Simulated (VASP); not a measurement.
A run of VASP 6.6.1:

INCAR

```
SYSTEM = TbIn3
  PREC = Accurate
  ENCUT = 520
  EDIFF = 1E-6
  ISMEAR = -1
  SIGMA = 0.0382
  LREAL = .False.
  LASPH = .True.
  NELM = 150
  ALGO = Normal
  ISIF = 2
  LWAVE = .False.
  LCHARG = .False.
  ISPIN = 2
  MAGMOM = 0 0 0 0 0 0 5.9 -5.9
  LORBIT = 11
  LMAXMIX = 6
  LDAU = .True.
  LDAUTYPE = 2
  LDAUL = -1 3
  LDAUU = 0 1
  LDAUJ = 0 0
  LDAUPRINT = 1
  GGA = PE
  NBANDS = 72
```

KPOINTS

```
Automatic mesh
0
Gamma
  4 4 2
  0 0 0
```

File POSCAR:

```
TbIn3
1.0
    4.6193351400      0.0000000000      0.0000000000
    0.0000000000      4.6193351400      0.0000000000
    0.0000000000      0.0000000000      9.2386702800
In Tb
6 2
Direct
    0.0000000000      0.5000000000      0.2500000000
    0.0000000000      0.5000000000      0.7500000000
    0.5000000000      0.0000000000      0.2500000000
    0.5000000000      0.0000000000      0.7500000000
    0.5000000000      0.5000000000      0.0000000000
    0.5000000000      0.5000000000      0.5000000000
    0.0000000000      0.0000000000      0.0000000000
    0.0000000000      0.0000000000      0.5000000000
```

Potentials or basis: VASP PAW PBE potentials, release 64 (In_d, Tb).

Launch:

```sh
$ cat potpaw_PBE.64/In_d/POTCAR potpaw_PBE.64/Tb/POTCAR > POTCAR
$ mpirun -np 1 vasp_std > vasp.out
```

Hardware: 1 thread of Intel(R) Xeon(R) Platinum 8559C (Emerald Rapids), on a shared host.

Task: How long does it take, and how much memory?

Result: Run time: 42 min on 1 thread of Intel(R) Xeon(R) Platinum 8559C (Emerald Rapids), on a shared host, peak memory 0.53 GiB. Counts: scf iterations 147, k points 12.
